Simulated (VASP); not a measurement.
LiRh, 2 atoms in the cell. It takes space group P-6m2 (No. 187, hexagonal). Conventional cell: a = 2.652 Å, b = 2.652 Å, c = 4.327 Å, α = 90.00°, β = 90.00°, γ = 120.00°. Rh (site symmetry -6m2) has 6 Li at 2.65 Å and 6 Rh at 2.65 Å as nearest neighbours. Li (site symmetry -6m2) is surrounded by 6 Rh at 2.65 Å and 6 Li at 2.65 Å. The cell comes from a database or a generator and needn't be the stable form of this composition.

| Quantity | Value |
| --- | --- |
| Program | VASP 6.6.1 |
| Task | relaxation of cell and atoms |
| Functional | revPBE |
| Dispersion | D4 |
| Potentials or basis | VASP PAW PBE potentials, release 64 (Rh_pv, Li_sv) |
| Cutoff | 600 eV |
| k mesh | 11 × 11 × 6 |
| Occupations | fermi-dirac, width 0.05 eV |
| Spin | no spin polarisation |
| Further INCAR settings | ALGO = Normal; EDIFF = 1e-06; IBRION = 2; EDIFFG = -0.01; NSW = 60; ISIF = 3 |

Potentials or basis: VASP PAW PBE potentials, release 64 (Rh_pv, Li_sv).

The run is started by

```console
$ cat potpaw_PBE.64/Rh_pv/POTCAR potpaw_PBE.64/Li_sv/POTCAR > POTCAR
$ mpirun -np 1 vasp_std > vasp.out
```

Hardware: 1 thread of AMD EPYC 7R43 64-Core Processor (Zen 3), with other jobs on the host.

Q: Estimate the wall time of this run.

A: It took 87 s on 1 thread of AMD EPYC 7R43 64-Core Processor (Zen 3) (shared host), peak memory 0.14 GiB. Counts: scf iterations 33, k points 64, ion steps 4.
